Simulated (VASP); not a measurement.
# YSe (I4/mmm) in VASP: further runs

Runs on YSe. Level: r2SCAN. Tasks: single point.

Everything below comes from runs of VASP 6.6.1. Logs are shortened: lines on timing, memory, paths and dates and some standing lists are left out, and cuts for length are marked.

## Step 1: The cell of the first run

Symmetry: I4/mmm, No. 139, tetragonal system. The conventional cell has a = 4.188 Å, b = 4.188 Å, c = 5.664 Å, α = 90.00°, β = 90.00°, γ = 90.00°. Y (site symmetry 4/mmm) has 6 Se at 2.83 to 2.96 Å within 3.7 Å. Within 3.7 Å of Se (site symmetry 4/mmm) lie 6 Y at 2.83 to 2.96 Å.

## Step 2: Single point, r2SCAN (strain +0.030 along x and y, -0.015 along z)

Contents of POSCAR:

```
YSe
1.0
    0.0000000000      2.9612500000      2.8318750000
    2.9612500000      0.0000000000      2.8318750000
    2.9612500000      2.9612500000      0.0000000000
Y Se
1 1
Direct
    0.0000000000      0.0000000000      0.0000000000
    0.5000000000      0.5000000000      0.5000000000
```

Contents of INCAR.step1:

```
SYSTEM = YSe
PREC = Accurate
ENCUT = 520
ISMEAR = 0
SIGMA = 0.15
LREAL = .False.
LASPH = .True.
NELM = 100
NBANDS = 16
GGA = PE
ALGO = Normal
EDIFF = 1E-4
LWAVE = .True.
LCHARG = .False.
```

Contents of INCAR.step2:

```
SYSTEM = YSe
PREC = Accurate
ENCUT = 520
EDIFF = 1E-6
ISMEAR = 0
SIGMA = 0.15
LREAL = .False.
LASPH = .True.
NELM = 100
ALGO = Normal
ISIF = 2
LWAVE = .False.
LCHARG = .True.
METAGGA = R2SCAN
LMIXTAU = .True.
LELF = .True.
LVHAR = .True.
NBANDS = 16
ISTART = 1
```

Contents of KPOINTS:

```
Automatic mesh
0
Gamma
  14 14 14
  0 0 0
```

Potentials or basis: VASP PAW PBE potentials, release 64 (Y_sv, Se).

The run is started by

```console
cat potpaw_PBE.64/Y_sv/POTCAR potpaw_PBE.64/Se/POTCAR > POTCAR
cp INCAR.step1 INCAR
mpirun -np 1 vasp_std > vasp.out
cp INCAR.step2 INCAR
mpirun -np 1 vasp_std > vasp.out
```

OUTCAR:

```text
SYSTEM = YSe
   PREC = Accurate
   ENCUT = 520
   EDIFF = 1E-6
   ISMEAR = 0
   LREAL = .False.
   LASPH = .True.
   NELM = 100
   ISIF = 2
   METAGGA = R2SCAN
   ISTART = 1

 ion  position               nearest neighbor table
   1  0.000  0.000  0.000-   2 2.83   2 2.83   2 2.96   2 2.96   2 2.96   2 2.96
   2  0.500  0.500  0.500-   1 2.83   1 2.83   1 2.96   1 2.96   1 2.96   1 2.96

  LATTYP: Found a body centered tetragonal cell.
 ALAT       =     4.1878399116
 C/A-ratio  =     1.3524275329

  Lattice vectors:

 A1 = (   0.0000000000,  -2.9612500000,  -2.8318750000)
 A2 = (   0.0000000000,   2.9612500000,  -2.8318750000)
 A3 = (   2.9612500000,   0.0000000000,   2.8318750000)

Analysis of symmetry for initial positions (statically):
=====================================================================
 Subroutine PRICEL returns:
 Original cell was already a primitive cell.

 Routine SETGRP: Setting up the symmetry group for a
 body centered tetragonal supercell.

 Subroutine GETGRP returns: Found 16 space group operations
 (whereof 16 operations were pure point group operations)
 out of a pool of 16 trial point group operations.

The static configuration has the point symmetry D_4h.

Analysis of symmetry for dynamics (positions and initial velocities):
=====================================================================
 Subroutine PRICEL returns:
 Original cell was already a primitive cell.

 Routine SETGRP: Setting up the symmetry group for a
 body centered tetragonal supercell.

 Subroutine GETGRP returns: Found 16 space group operations
 (whereof 16 operations were pure point group operations)
 out of a pool of 16 trial point group operations.

The dynamic configuration has the point symmetry D_4h.

 Subroutine INISYM returns: Found 16 space group operations
 (whereof 16 operations are pure point group operations),
 and found     1 'primitive' translations

----------------------------------------------------------------------------------------

                                     Primitive cell

  volume of cell :      49.6654

  direct lattice vectors                    reciprocal lattice vectors
     0.000000000  2.961250000  2.831875000    -0.168847615  0.168847615  0.176561465
     2.961250000  0.000000000  2.831875000     0.168847615 -0.168847615  0.176561465
     2.961250000  2.961250000  0.000000000     0.168847615  0.168847615 -0.176561465

  length of vectors
     4.097379355  4.097379355  4.187839912     0.296973038  0.296973038  0.296973038

  position of ions in fractional coordinates (direct lattice)
     0.000000000  0.000000000  0.000000000
     0.500000000  0.500000000  0.500000000

  ion indices of the primitive-cell ions
   primitive index   ion index
                 1           1
                 2           2

----------------------------------------------------------------------------------------

 KPOINTS: Automatic mesh

Automatic generation of k-mesh.
 Grid dimensions read from file:
 generate k-points for:   14   14   14

 Generating k-lattice:

  Cartesian coordinates                     Fractional coordinates (reciprocal lattice)
    -0.012060544  0.012060544  0.012611533     0.071428571  0.000000000  0.000000000
     0.012060544 -0.012060544  0.012611533     0.000000000  0.071428571  0.000000000
     0.012060544  0.012060544 -0.012611533     0.000000000  0.000000000  0.071428571

  Length of vectors
     0.021212360  0.021212360  0.021212360

  Shift w.r.t. Gamma in fractional coordinates (k-lattice)
     0.000000000  0.000000000  0.000000000

 Subroutine IBZKPT returns following result:
 ===========================================

 Found    244 irreducible k-points:

 Following reciprocal coordinates:
            Coordinates               Weight
  0.000000  0.000000  0.000000      1.000000
  0.071429  0.000000  0.000000      8.000000
  0.142857  0.000000  0.000000      8.000000
  0.214286 -0.000000  0.000000      8.000000
  0.285714  0.000000  0.000000      8.000000
  0.357143 -0.000000  0.000000      8.000000
[... 16 lines left out ...]
  0.214286  0.142857  0.000000      8.000000
  0.285714  0.142857  0.000000      8.000000
 [... further k-points ...]
   k-points           NKPTS =    244   k-points in BZ     NKDIM =    244   number of bands    NBANDS=     16
   number of dos      NEDOS =    301   number of ions     NIONS =      2
   total plane-waves  NPLWV =  28800
   dimension x,y,z NGX =    30 NGY =   30 NGZ =   32
   dimension x,y,z NGXF=    60 NGYF=   60 NGZF=   64
   ions per type =               1   1
   NGX,Y,Z   is equivalent  to a cutoff of  12.17, 12.17, 12.70 a.u.
   NGXF,Y,Z  is equivalent  to a cutoff of  24.34, 24.34, 25.41 a.u.
 SYSTEM =  YSe
   PREC   = accura    normal or accurate (medium, high low for compatibility)
   ISTART =      1    job   : 0-new  1-cont  2-samecut
   ICHARG =      0    charge: 1-file 2-atom 10-const
   ISPIN  =      1    spin polarized calculation?
   LNONCOLLINEAR =      F non collinear calculations
   LSORBIT =      F    spin-orbit coupling
   LASPH  =      T    aspherical Exc in radial PAW
   ENCUT  =  520.0 eV  38.22 Ry    6.18 a.u.   7.62  7.62  7.79*2*pi/ulx,y,z
   NELM   =    100;   NELMIN=  2; NELMDL=  0     # of ELM steps
   EDIFF  = 0.1E-05   stopping-criterion for ELM
   LREAL  =      F    real-space projection
   EDIFFG = 0.1E-04   stopping-criterion for IOM
   NSW    =      0    number of steps for IOM
   IBRION =     -1    ionic relax: 0-MD 1-quasi-New 2-CG
   NFREE  =      0    steps in history (QN), initial steepest desc. (CG)
   ISIF   =      2    stress and relaxation
   ISYM   =      2    0-nonsym 1-usesym 2-fastsym
   POTIM  = 0.5000    time-step for ionic-motion
   TEBEG  =    0.0;   TEEND  =   0.0 temperature during run
   PSTRESS=    0.0 pullay stress
   NELECT =      17.0000    total number of electrons
   NUPDOWN=      -1.0000    fix difference up-down
   EMIN   =  10.00;   EMAX   =-10.00  energy-range for DOS
   EFERMI =   0.00;   METHOD = LEGACY
   ISMEAR =     0;   SIGMA  =   0.15  broadening in eV -4-tet -1-fermi 0-gaus
   EFERMI_NEDOS =   21; number of points for ismear=-14 and -15
   IALGO  =     38    algorithm
   IMIX   =      4    mixing-type and parameters
     AMIX     =   0.40;   BMIX     =  1.00
     AMIX_MAG =   1.60;   BMIX_MAG =  1.00
  volume/ion in A,a.u.               =      24.83       167.58
  Fermi-wavevector in a.u.,A,eV,Ry     =   1.145178  2.164073 17.843130  1.311433
  Thomas-Fermi vector in A             =   2.281868
   LORBIT       =      0    0 simple, 1 ext, 2 COOP (PROOUT), +10 PAW based schemes
   METAGGA = R2SCAN    functional components
   LHFCALC =     F    Hartree Fock is set to
   AEXX    =    0.0000 exact exchange contribution
   IVDW    =     0    specifies the selected vdW correction
   LEPSILON=     F    determine dielectric tensor
   LRPA    =     F    only Hartree local field effects (RPA)
 non-spin polarized calculation
 Gauss-broadening in eV      SIGMA  =   0.15
  energy-cutoff  :      520.00
  volume of cell :       49.67
 maximum number of plane-waves:      1363
   NGX = 15   NGY = 15   NGZ = 15

 number of electron      17.0000000 magnetization

 Free energy of the ion-electron system (eV)
  ---------------------------------------------------
  ext. energy  EPLUGINS =         0.00000000
  ---------------------------------------------------
  free energy    TOTEN  =       -38.58154498 eV

  energy without entropy =      -38.56912029  energy(sigma->0) =      -38.57533264

 E-fermi :   5.9181     XC(G=0): -10.4481

 val. band max:        5.9168863521   @ k =  -0.2857   0.2857   0.2143
 cond. band min:       5.9303881546   @ k =   0.5000   0.0000   0.2143
 fundamental gap:      0.0135018025
 Fermi energy:         5.9180611261

 k-point     1 :       0.0000    0.0000    0.0000
  band No.  band energies     occupation
      1     -39.6851      2.00000
      2     -18.9871      2.00000
      3     -18.9870      2.00000
      4     -18.9825      2.00000
      5      -9.9814      2.00000
      6       2.3383      2.00000
[... 8 lines left out ...]
     15      12.3864      0.00000
     16      17.1182      0.00000

 k-point     2 :       0.0714    0.0000    0.0000
  band No.  band energies     occupation
      1     -39.6845      2.00000
      2     -18.9976      2.00000
      3     -18.9882      2.00000
      4     -18.9842      2.00000
      5      -9.9387      2.00000
      6       2.0475      2.00000
[... 8 lines left out ...]
     15      12.5799      0.00000
     16      16.6574      0.00000

 k-point     3 :       0.1429    0.0000    0.0000
  band No.  band energies     occupation
      1     -39.6827      2.00000
      2     -19.0308      2.00000
      3     -18.9912      2.00000
      4     -18.9853      2.00000
      5      -9.8170      2.00000
      6       1.3522      2.00000
[... 8 lines left out ...]
     15      13.0479      0.00000
     16      15.7015      0.00000

 k-point     4 :       0.2143   -0.0000    0.0000
  band No.  band energies     occupation
      1     -39.6802      2.00000
      2     -19.0783      2.00000
      3     -18.9957      2.00000
      4     -18.9866      2.00000
      5      -9.6356      2.00000
      6       0.5661      2.00000
[... 8 lines left out ...]
     15      13.2476      0.00000
     16      15.1294      0.00000

 k-point     5 :       0.2857    0.0000    0.0000
  band No.  band energies     occupation
      1     -39.6774      2.00000
      2     -19.1300      2.00000
      3     -19.0006      2.00000
      4     -18.9880      2.00000
      5      -9.4251      2.00000
      6      -0.1566      2.00000
[... 8 lines left out ...]
     15      12.9668      0.00000
     16      13.9156      0.00000

 k-point     6 :       0.3571   -0.0000    0.0000
  band No.  band energies     occupation
      1     -39.6748      2.00000
      2     -19.1757      2.00000
      3     -19.0050      2.00000
      4     -18.9892      2.00000
      5      -9.2254      2.00000
      6      -0.7336      2.00000
[... 8 lines left out ...]
     15      12.7828      0.00000
     16      12.9921      0.00000

 k-point     7 :       0.4286   -0.0000    0.0000
  band No.  band energies     occupation
      1     -39.6730      2.00000
      2     -19.2069      2.00000
      3     -19.0081      2.00000
      4     -18.9900      2.00000
      5      -9.0804      2.00000
      6      -1.1073      2.00000
[... 8 lines left out ...]
     15      11.8358      0.00000
     16      12.3192      0.00000

 k-point     8 :       0.5000    0.0000    0.0000
  band No.  band energies     occupation
      1     -39.6724      2.00000
      2     -19.2179      2.00000
      3     -19.0092      2.00000
      4     -18.9903      2.00000
      5      -9.0271      2.00000
      6      -1.2370      2.00000
[... 8 lines left out ...]
     15      11.6400      0.00000
     16      11.7235      0.00000

 k-point     9 :       0.0714    0.0714    0.0000
  band No.  band energies     occupation
      1     -39.6842      2.00000
      2     -18.9955      2.00000
      3     -18.9907      2.00000
      4     -18.9907      2.00000
      5      -9.9139      2.00000
      6       1.8699      2.00000
[... 8 lines left out ...]
     15      12.6635      0.00000
     16      16.7931      0.00000
[... 172 lines left out ...]
 k-point    19 :      -0.2143    0.0714    0.0000
  band No.  band energies     occupation
      1     -39.6790      2.00000
      2     -19.0903      2.00000
      3     -18.9983      2.00000
      4     -18.9943      2.00000
      5      -9.5755      2.00000
      6       0.2856      2.00000
[... 8 lines left out ...]
     15      13.1476      0.00000
     16      14.2706      0.00000

 k-point    20 :      -0.1429    0.0714    0.0000
  band No.  band energies     occupation
      1     -39.6816      2.00000
      2     -19.0442      2.00000
      3     -18.9951      2.00000
      4     -18.9901      2.00000
      5      -9.7546      2.00000
      6       0.9633      2.00000
[... 8 lines left out ...]
     15      13.3223      0.00000
     16      14.6567      0.00000

 k-point    21 :      -0.0714    0.0714    0.0000
  band No.  band energies     occupation
      1     -39.6836      2.00000
      2     -19.0114      2.00000
      3     -18.9895      2.00000
      4     -18.9880      2.00000
      5      -9.8826      2.00000
      6       1.6052      2.00000
[... 8 lines left out ...]
     15      12.8618      0.00000
     16      15.7042      0.00000

 k-point    22 :       0.1429    0.1429    0.0000
  band No.  band energies     occupation
      1     -39.6816      2.00000
      2     -19.0293      2.00000
      3     -19.0010      2.00000
      4     -19.0010      2.00000
      5      -9.7409      2.00000
      6       0.8908      2.00000
[... 8 lines left out ...]
     15      13.3710      0.00000
     16      15.5447      0.00000

 k-point    23 :       0.2143    0.1429    0.0000
  band No.  band energies     occupation
      1     -39.6796      2.00000
      2     -19.0615      2.00000
      3     -19.0077      2.00000
      4     -19.0027      2.00000
      5      -9.6153      2.00000
      6       0.4100      2.00000
[... 8 lines left out ...]
     15      13.7235      0.00000
     16      14.8478      0.00000

 k-point    24 :       0.2857    0.1429    0.0000
  band No.  band energies     occupation
      1     -39.6770      2.00000
      2     -19.1048      2.00000
      3     -19.0139      2.00000
      4     -19.0027      2.00000
      5      -9.4576      2.00000
      6      -0.0535      2.00000
[... 8 lines left out ...]
     15      13.4762      0.00000
     16      14.0807      0.00000

 [... further k-points ...]

------------------------ aborting loop because EDIFF is reached ----------------------------------------

  FORCE on cell =-STRESS in cart. coord.  units (eV):
  Direction    XX          YY          ZZ          XY          YZ          ZX
  --------------------------------------------------------------------------------------
  -------------------------------------------------------------------------------------
  Total       -1.5686563     -1.5686563      0.7175589      0.0000000      0.0000000      0.0000000
  in kB      -50.6039213    -50.6039213     23.1480229      0.0000000      0.0000000      0.0000000
  external PRESSURE =     -26.0199399 kB  Pullay stress =       0.0000000 kB

 VOLUME and BASIS-vectors are now :
 -----------------------------------------------------------------------------
  energy-cutoff  :      520.00
  volume of cell :       49.67
      direct lattice vectors                 reciprocal lattice vectors
     0.000000000  2.961250000  2.831875000    -0.168847615  0.168847615  0.176561465
     2.961250000  0.000000000  2.831875000     0.168847615 -0.168847615  0.176561465
     2.961250000  2.961250000  0.000000000     0.168847615  0.168847615 -0.176561465

 POSITION                                       TOTAL-FORCE (eV/Angst)
 -----------------------------------------------------------------------------------
      0.00000      0.00000      0.00000         0.000000      0.000000      0.000000
      2.96125      2.96125      2.83188         0.000000     -0.000000      0.000000
 -----------------------------------------------------------------------------------
    total drift:                               -0.000000      0.000000      0.000000

  FREE ENERGIE OF THE ION-ELECTRON SYSTEM (eV)
  ---------------------------------------------------
  free  energy   TOTEN  =       -38.5815449841 eV

  energy  without entropy=      -38.5691202866  energy(sigma->0) =      -38.57533264
```

Run time: 13 min. Hardware: 1 thread of Intel Xeon Platinum 8375C at 2.90GHz (Ice Lake), shared host; peak memory 0.37 GiB.

What came out:

```
Free energy            : -38.5815 eV
Pressure               : -2.6 GPa
Band gap on the k mesh : zero (an odd number of electrons rules out a gap without spin polarisation)
```

Levels at points of the mesh, in eV from the Fermi level:
```tsv
k point	band 7	band 8	band 9	band 10	band 11	band 12
(0.00, 0.00, 0.00)	-3.58	-3.50	-0.32	-0.32	0.05	0.27
(0.50, 0.00, 0.00)	-5.26	-5.24	1.69	2.11	2.29	2.31
(0.50, 0.50, 0.00)	-4.53	-4.53	-2.06	1.69	2.43	2.97
(0.50, 0.00, 0.50)	-4.35	-4.34	-2.06	1.49	2.57	2.88
```

Caveat: the cell differs from its parent crystal (strain +0.030 along x and y, -0.015 along z); the stress differs along the axes, from -5 to 2 GPa; the PAW data sets were made with another functional, which shifts forces and pressure a little; an odd number of electrons without spin polarisation forces a metal; a magnetic or distorted state may lie lower.

## Step 3: Single point, r2SCAN (strain +0.015 along x and y, -0.030 along z)

Contents of POSCAR:

```
YSe
1.0
    0.0000000000      2.9181250000      2.7887500000
    2.9181250000      0.0000000000      2.7887500000
    2.9181250000      2.9181250000      0.0000000000
Y Se
1 1
Direct
    0.0000000000      0.0000000000      0.0000000000
    0.5000000000      0.5000000000      0.5000000000
```

Contents of INCAR.step1:

```
ALGO = Normal
EDIFF = 1E-4
ENCUT = 520
GGA = PE
ISMEAR = 0
LASPH = True
LCHARG = False
LREAL = False
LWAVE = True
NBANDS = 16
NELM = 100
PREC = Accurate
SIGMA = 0.15
```

Contents of INCAR.step2:

```
ALGO = Normal
EDIFF = 1E-6
ENCUT = 520
ISIF = 2
ISMEAR = 0
ISTART = 1
LASPH = True
LCHARG = True
LELF = True
LMIXTAU = True
LREAL = False
LVHAR = True
LWAVE = False
METAGGA = R2SCAN
NBANDS = 16
NELM = 100
PREC = Accurate
SIGMA = 0.15
```

Contents of KPOINTS:

```
k-points
0
Gamma
  14 14 14
```

Potentials or basis: VASP PAW PBE potentials, release 64 (Y_sv, Se).

The run is started by

```console
cat potpaw_PBE.64/Y_sv/POTCAR potpaw_PBE.64/Se/POTCAR > POTCAR
cp INCAR.step1 INCAR
mpirun -np 1 vasp_std > vasp.out
cp INCAR.step2 INCAR
mpirun -np 1 vasp_std > vasp.out
```

Run time: 22 min. Hardware: 1 thread of Intel Xeon 8259CL, shared host; peak memory 0.36 GiB.

The run converged. Its results:

| Property | Result |
| --- | --- |
| Free energy | -38.5921 eV |
| Pressure | 1.0 GPa |
| Band gap on the k mesh | zero (an odd number of electrons rules out a gap without spin polarisation) |

Stress tensor (GPa, compression positive):
```
-2.10  0.00  0.00
 0.00 -2.10  0.00
 0.00  0.00  7.13
```

Levels at points of the mesh, in eV from the Fermi level:
```tsv
k point	band 5	band 6	band 7	band 8	band 9	band 10	band 11	band 12	band 13	band 14
(0.00, 0.00, 0.00)	-16.05	-3.57	-3.57	-3.46	-0.35	-0.35	0.05	0.38	0.46	1.37
(0.50, 0.00, 0.00)	-14.97	-7.32	-5.37	-5.36	1.79	2.25	2.44	2.48	5.43	5.58
(0.50, 0.50, 0.00)	-15.41	-5.83	-4.54	-4.54	-2.19	1.79	2.69	3.17	3.17	3.65
(0.50, 0.00, 0.50)	-15.46	-6.08	-4.35	-4.34	-2.19	1.57	2.84	3.07	3.33	3.51
```

Caveat: the cell differs from its parent crystal (strain +0.015 along x and y, -0.030 along z); the stress differs along the axes, from -2 to 7 GPa; the PAW data sets were made with another functional, which shifts forces and pressure a little; an odd number of electrons without spin polarisation forces a metal; a magnetic or distorted state may lie lower.
